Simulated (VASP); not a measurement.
# BaPdO3 (Pm-3m) in VASP: notebook

Runs on BaPdO3. Level: PBEsol. Tasks: single point, relaxation of cell and atoms.

Program: VASP 6.6.1. These are calculated values, not measurements. Logs are shortened: lines on timing, memory, paths and dates and some standing lists are left out, and cuts for length are marked.

## 1. The cell of the first run

The structure is cubic, space group Pm-3m (No. 221). Conventional cell: a = 4.029 Å, b = 4.029 Å, c = 4.029 Å, α = 90.00°, β = 90.00°, γ = 90.00°. Within 3.8 Å of Ba (site symmetry m-3m) lie 12 O at 2.85 Å and 8 Pd at 3.49 Å. Within 2.7 Å of Pd (site symmetry m-3m) lie 6 O at 2.01 Å. Within 2.7 Å of O (site symmetry 4/mmm) lie 2 Pd at 2.01 Å.

## 2. Single point, PBEsol

The input, INCAR:

```
SYSTEM = BaPdO3
PREC = Accurate
ENCUT = 520
EDIFF = 1E-6
ISMEAR = -1
SIGMA = 0.02
LREAL = .False.
LASPH = .True.
NELM = 100
ALGO = Normal
ISIF = 2
LWAVE = .False.
LCHARG = .True.
GGA = PS
LELF = .True.
LVHAR = .True.
NBANDS = 27
```

The input, KPOINTS:

```
regular mesh
0
Gamma
  5 5 5
  0 0 0
```

The input, POSCAR:

```
BaPdO3
1.0
    4.0292138878      0.0000000000      0.0000000000
    0.0000000000      4.0292138878      0.0000000000
    0.0000000000      0.0000000000      4.0292138878
Ba Pd O
1 1 3
Direct
    0.0000000000      0.0000000000      0.0000000000
    0.5000000000      0.5000000000      0.5000000000
    0.0000000000      0.5000000000      0.5000000000
    0.5000000000      0.0000000000      0.5000000000
    0.5000000000      0.5000000000      0.0000000000
```

Potentials or basis: VASP PAW PBE potentials, release 64 (Ba_sv, Pd, O).

Launch:

```bash
> cat potpaw_PBE.64/Ba_sv/POTCAR potpaw_PBE.64/Pd/POTCAR potpaw_PBE.64/O/POTCAR > POTCAR
> mpirun -np 1 vasp_std > vasp.out
```

OUTCAR:

```text
SYSTEM = BaPdO3
   PREC = Accurate
   ENCUT = 520
   EDIFF = 1E-6
   ISMEAR = -1
   LREAL = .False.
   LASPH = .True.
   NELM = 100
   ISIF = 2
   GGA = PS

 ion  position               nearest neighbor table
   1  0.000  0.000  0.000-   3 2.85   4 2.85   5 2.85   3 2.85   4 2.85   3 2.85   5 2.85   3 2.85
                             4 2.85   5 2.85   4 2.85   5 2.85   2 3.49   2 3.49   2 3.49   2 3.49
   2  0.500  0.500  0.500-   3 2.01   4 2.01   5 2.01   5 2.01   4 2.01   3 2.01   1 3.49   1 3.49
                             1 3.49   1 3.49   1 3.49   1 3.49   1 3.49   1 3.49
   3  0.000  0.500  0.500-   2 2.01   2 2.01   1 2.85   1 2.85   1 2.85   1 2.85
   4  0.500  0.000  0.500-   2 2.01   2 2.01   1 2.85   1 2.85   1 2.85   1 2.85
   5  0.500  0.500  0.000-   2 2.01   2 2.01   1 2.85   1 2.85   1 2.85   1 2.85

  LATTYP: Found a simple cubic cell.
 ALAT       =     4.0292138878

  Lattice vectors:

 A1 = (   4.0292138878,   0.0000000000,   0.0000000000)
 A2 = (   0.0000000000,   4.0292138878,   0.0000000000)
 A3 = (   0.0000000000,   0.0000000000,   4.0292138878)

Analysis of symmetry for initial positions (statically):
=====================================================================
 Subroutine PRICEL returns:
 Original cell was already a primitive cell.

 Routine SETGRP: Setting up the symmetry group for a
 simple cubic supercell.

 Subroutine GETGRP returns: Found 48 space group operations
 (whereof 48 operations were pure point group operations)
 out of a pool of 48 trial point group operations.

The static configuration has the point symmetry O_h .

Analysis of symmetry for dynamics (positions and initial velocities):
=====================================================================
 Subroutine PRICEL returns:
 Original cell was already a primitive cell.

 Routine SETGRP: Setting up the symmetry group for a
 simple cubic supercell.

 Subroutine GETGRP returns: Found 48 space group operations
 (whereof 48 operations were pure point group operations)
 out of a pool of 48 trial point group operations.

The dynamic configuration has the point symmetry O_h .

 Subroutine INISYM returns: Found 48 space group operations
 (whereof 48 operations are pure point group operations),
 and found     1 'primitive' translations

----------------------------------------------------------------------------------------

[... 83 lines left out ...]
   EDIFF  = 0.1E-05   stopping-criterion for ELM
   LREAL  =      F    real-space projection
   EDIFFG = 0.1E-04   stopping-criterion for IOM
   NSW    =      0    number of steps for IOM
   IBRION =     -1    ionic relax: 0-MD 1-quasi-New 2-CG
   NFREE  =      0    steps in history (QN), initial steepest desc. (CG)
   ISIF   =      2    stress and relaxation
   ISYM   =      2    0-nonsym 1-usesym 2-fastsym
   POTIM  = 0.5000    time-step for ionic-motion
   TEBEG  =    0.0;   TEEND  =   0.0 temperature during run
   PSTRESS=    0.0 pullay stress
   NELECT =      38.0000    total number of electrons
   NUPDOWN=      -1.0000    fix difference up-down
   EMIN   =  10.00;   EMAX   =-10.00  energy-range for DOS
   EFERMI =   0.00;   METHOD = LEGACY
   ISMEAR =    -1;   SIGMA  =   0.02  broadening in eV -4-tet -1-fermi 0-gaus
   EFERMI_NEDOS =   21; number of points for ismear=-14 and -15
   IALGO  =     38    algorithm
   IMIX   =      4    mixing-type and parameters
     AMIX     =   0.40;   BMIX     =  1.00
     AMIX_MAG =   1.60;   BMIX_MAG =  1.00
  volume/ion in A,a.u.               =      13.08        88.29
  Fermi-wavevector in a.u.,A,eV,Ry     =   1.365995  2.581356 25.387679  1.865942
  Thomas-Fermi vector in A             =   2.492174
   LORBIT       =      0    0 simple, 1 ext, 2 COOP (PROOUT), +10 PAW based schemes
   GGA     = PS    functional components
   LHFCALC =     F    Hartree Fock is set to
   AEXX    =    0.0000 exact exchange contribution
   IVDW    =     0    specifies the selected vdW correction
   LEPSILON=     F    determine dielectric tensor
   LRPA    =     F    only Hartree local field effects (RPA)
 non-spin polarized calculation
  energy-cutoff  :      520.00
  volume of cell :       65.41
 maximum number of plane-waves:      1791
 NGX is ok and might be reduce to    30
   NGX = 15   NGY = 15   NGZ = 15

 number of electron      37.9999974 magnetization

 Free energy of the ion-electron system (eV)
  ---------------------------------------------------
  ext. energy  EPLUGINS =         0.00000000
  ---------------------------------------------------
  free energy    TOTEN  =       -30.60811040 eV

  energy without entropy =      -30.58893003  energy(sigma->0) =      -30.59852021

 E-fermi :   4.0116     XC(G=0): -11.6474

 val. band max:        3.9998299500   @ k =   0.4000   0.2000   0.2000
 cond. band min:       4.0225611225   @ k =   0.4000   0.4000   0.0000
 fundamental gap:      0.0227311725
 Fermi energy:         4.0116139879

 k-point     1 :       0.0000    0.0000    0.0000
  band No.  band energies     occupation
      1     -21.0049      2.00000
      2     -13.5553      2.00000
      3     -12.8303      2.00000
      4     -12.8303      2.00000
      5      -6.1791      2.00000
      6      -6.1791      2.00000
[... 289 lines left out ...]
     26      13.4895      0.00000
     27      15.9698      0.00000

------------------------ aborting loop because EDIFF is reached ----------------------------------------

  FORCE on cell =-STRESS in cart. coord.  units (eV):
  Direction    XX          YY          ZZ          XY          YZ          ZX
  --------------------------------------------------------------------------------------
  -------------------------------------------------------------------------------------
  Total        0.6665060      0.6665060      0.6665060     -0.0000000     -0.0000000     -0.0000000
  in kB       16.3250180     16.3250180     16.3250180     -0.0000000     -0.0000000     -0.0000000
  external PRESSURE =      16.3250180 kB  Pullay stress =       0.0000000 kB

 VOLUME and BASIS-vectors are now :
 -----------------------------------------------------------------------------
  energy-cutoff  :      520.00
  volume of cell :       65.41
      direct lattice vectors                 reciprocal lattice vectors
     4.029213888  0.000000000  0.000000000     0.248187371  0.000000000  0.000000000
     0.000000000  4.029213888  0.000000000     0.000000000  0.248187371  0.000000000
     0.000000000  0.000000000  4.029213888     0.000000000  0.000000000  0.248187371

 POSITION                                       TOTAL-FORCE (eV/Angst)
 -----------------------------------------------------------------------------------
      0.00000      0.00000      0.00000         0.000000      0.000000      0.000000
      2.01461      2.01461      2.01461         0.000000      0.000000      0.000000
      0.00000      2.01461      2.01461         0.000000      0.000000      0.000000
      2.01461      0.00000      2.01461         0.000000      0.000000      0.000000
      2.01461      2.01461      0.00000         0.000000      0.000000      0.000000
 -----------------------------------------------------------------------------------
    total drift:                                0.000000      0.000000     -0.000000

  FREE ENERGIE OF THE ION-ELECTRON SYSTEM (eV)
  ---------------------------------------------------
  free  energy   TOTEN  =       -30.6081103980 eV

  energy  without entropy=      -30.5889300303  energy(sigma->0) =      -30.59852021
```

OSZICAR:

```text
N       E                     dE             d eps       ncg     rms          rms(c)
DAV:   1     0.246334470423E+03    0.24633E+03   -0.20345E+04   540   0.137E+03
DAV:   2    -0.232294925192E+02   -0.26956E+03   -0.25991E+03   635   0.308E+02
DAV:   3    -0.386351813185E+02   -0.15406E+02   -0.15263E+02   660   0.761E+01
DAV:   4    -0.389114583477E+02   -0.27628E+00   -0.27539E+00   657   0.922E+00
DAV:   5    -0.389201252399E+02   -0.86669E-02   -0.86618E-02   665   0.137E+00    0.287E+01
DAV:   6    -0.337141748346E+02    0.52060E+01   -0.40386E+01   585   0.536E+01    0.283E+01
DAV:   7    -0.307392574624E+02    0.29749E+01   -0.11918E+01   564   0.321E+01    0.797E+00
DAV:   8    -0.306433511085E+02    0.95906E-01   -0.10919E+00   597   0.855E+00    0.473E+00
DAV:   9    -0.306095757848E+02    0.33775E-01   -0.81434E-02   576   0.293E+00    0.143E+00
DAV:  10    -0.306099956117E+02   -0.41983E-03   -0.65843E-03   734   0.610E-01    0.550E-01
DAV:  11    -0.306082546971E+02    0.17409E-02   -0.22531E-03   652   0.524E-01    0.121E-01
DAV:  12    -0.306081309128E+02    0.12378E-03   -0.54767E-04   662   0.196E-01    0.522E-02
DAV:  13    -0.306081137647E+02    0.17148E-04   -0.41598E-05   630   0.688E-02    0.151E-02
DAV:  14    -0.306081109579E+02    0.28067E-05   -0.11135E-05   662   0.335E-02    0.778E-03
DAV:  15    -0.306081103980E+02    0.55990E-06   -0.12880E-06   331   0.128E-02
   1 F= -.30608110E+02 E0= -.30598520E+02  d E =-.191804E-01
```

Wall time 13 s (1 thread of Intel Xeon 6975P-C (Granite Rapids), shared host); peak memory 0.17 GiB.

Results:

- Free energy: -30.6081 eV
- Pressure: 1.6 GPa
- Band gap on the k mesh: zero (band 19 reaches 4.34 eV, above the bottom of band 20 at 3.23 eV)

Levels at points of the mesh, in eV from the Fermi level:
```tsv
k point	band 17	band 18	band 19	band 20	band 21	band 22
(0.00, 0.00, 0.00)	-1.45	-1.45	-0.78	-0.78	-0.78	4.73
```

Caveat: the PAW data sets were made with another functional, which shifts forces and pressure a little; spin-orbit coupling is left out, which moves the levels of the heavy elements.

## 3. Relaxation of cell and atoms, PBEsol

This run uses another cell than the first one, of 14.07 Å³/atom, 1.076 times its volume.

The input, INCAR:

```
ALGO     = Normal         # electronic algorithm
EDIFF    = 1E-7           # SCF threshold, eV
EDIFFG   = -0.02          # ionic threshold
ENCUT    = 600            # plane-wave cutoff, eV
GGA      = PS             # functional
IBRION   = 2              # ionic algorithm
ISIF     = 3              # what is computed and relaxed
ISMEAR   = -1             # smearing method
LASPH    = True           # aspherical terms in the spheres
LCHARG   = False          # write CHGCAR
LREAL    = False          # projectors in reciprocal space
LWAVE    = False          # write WAVECAR
NELM     = 100            # most SCF steps
NSW      = 80             # ionic steps
PREC     = Accurate       # precision mode
SIGMA    = 0.02           # smearing width, eV
```

The input, KPOINTS:

```
k-points
0
Gamma
  5 5 5
```

Changes to POSCAR since step 2:

```diff
@@ -2,5 +2,5 @@
 1.0
-    4.0292138878      0.0000000000      0.0000000000
-    0.0000000000      4.0292138878      0.0000000000
-    0.0000000000      0.0000000000      4.0292138878
+    4.1282670000      0.0000000000      0.0000000000
+    0.0000000000      4.1282670000      0.0000000000
+    0.0000000000      0.0000000000      4.1282670000
 Ba Pd O
```

Potentials or basis: VASP PAW PBE potentials, release 64 (Ba_sv, Pd, O).

Launch:

```bash
> cat potpaw_PBE.64/Ba_sv/POTCAR potpaw_PBE.64/Pd/POTCAR potpaw_PBE.64/O/POTCAR > POTCAR
> mpirun -np 1 vasp_std > vasp.out
```

Run time: 40 s. Hardware: 1 thread of Intel Xeon 6975P-C (Granite Rapids), shared host; peak memory 0.22 GiB.

The run converged. Its results:

```yaml
Free_energy: -30.6252 eV
Relaxed_volume: 13.23 Å³/atom
Relaxed_cell: a = 4.044 Å, b = 4.044 Å, c = 4.044 Å, α = 90.00°, β = 90.00°, γ = 90.00°
Space_group_after_relaxing_to_0.05_Å: Pm-3m (No. 221)
Energy_gained_by_relaxing: 20.9 meV/atom
Ionic_steps: 3
Pressure_after_relaxing: 0.0 GPa
Band_gap_on_the_k_mesh: zero (band 19 reaches 4.21 eV, above the bottom of band 20 at 3.13 eV)
```

The path:
```csv
step,energy change (eV),largest force (eV/Å),pressure (GPa),volume (Å³)
1,0.0000,0.0000,-7.60,70.36
2,-0.0674,0.0000,5.35,63.78
3,-0.1047,0.0000,-0.04,66.13
```

Final structure:
```yaml
crystal:
  lattice:
    - [4.04395, 0.00000, 0.00000]
    - [0.00000, 4.04395, 0.00000]
    - [0.00000, 0.00000, 4.04395]
  atoms:
    - { symbol: Ba, position: [0.00000, 0.00000, 0.00000] }
    - { symbol: Pd, position: [0.50000, 0.50000, 0.50000] }
    - { symbol: O, position: [0.00000, 0.50000, 0.50000] }
    - { symbol: O, position: [0.50000, 0.00000, 0.50000] }
    - { symbol: O, position: [0.50000, 0.50000, 0.00000] }
```

Levels at points of the mesh, in eV from the Fermi level:
```tsv
k point	band 17	band 18	band 19	band 20	band 21	band 22
(0.00, 0.00, 0.00)	-1.44	-1.44	-0.77	-0.77	-0.77	4.74
```

Caveat: the PAW data sets were made with another functional, which shifts forces and pressure a little; spin-orbit coupling is left out, which moves the levels of the heavy elements.
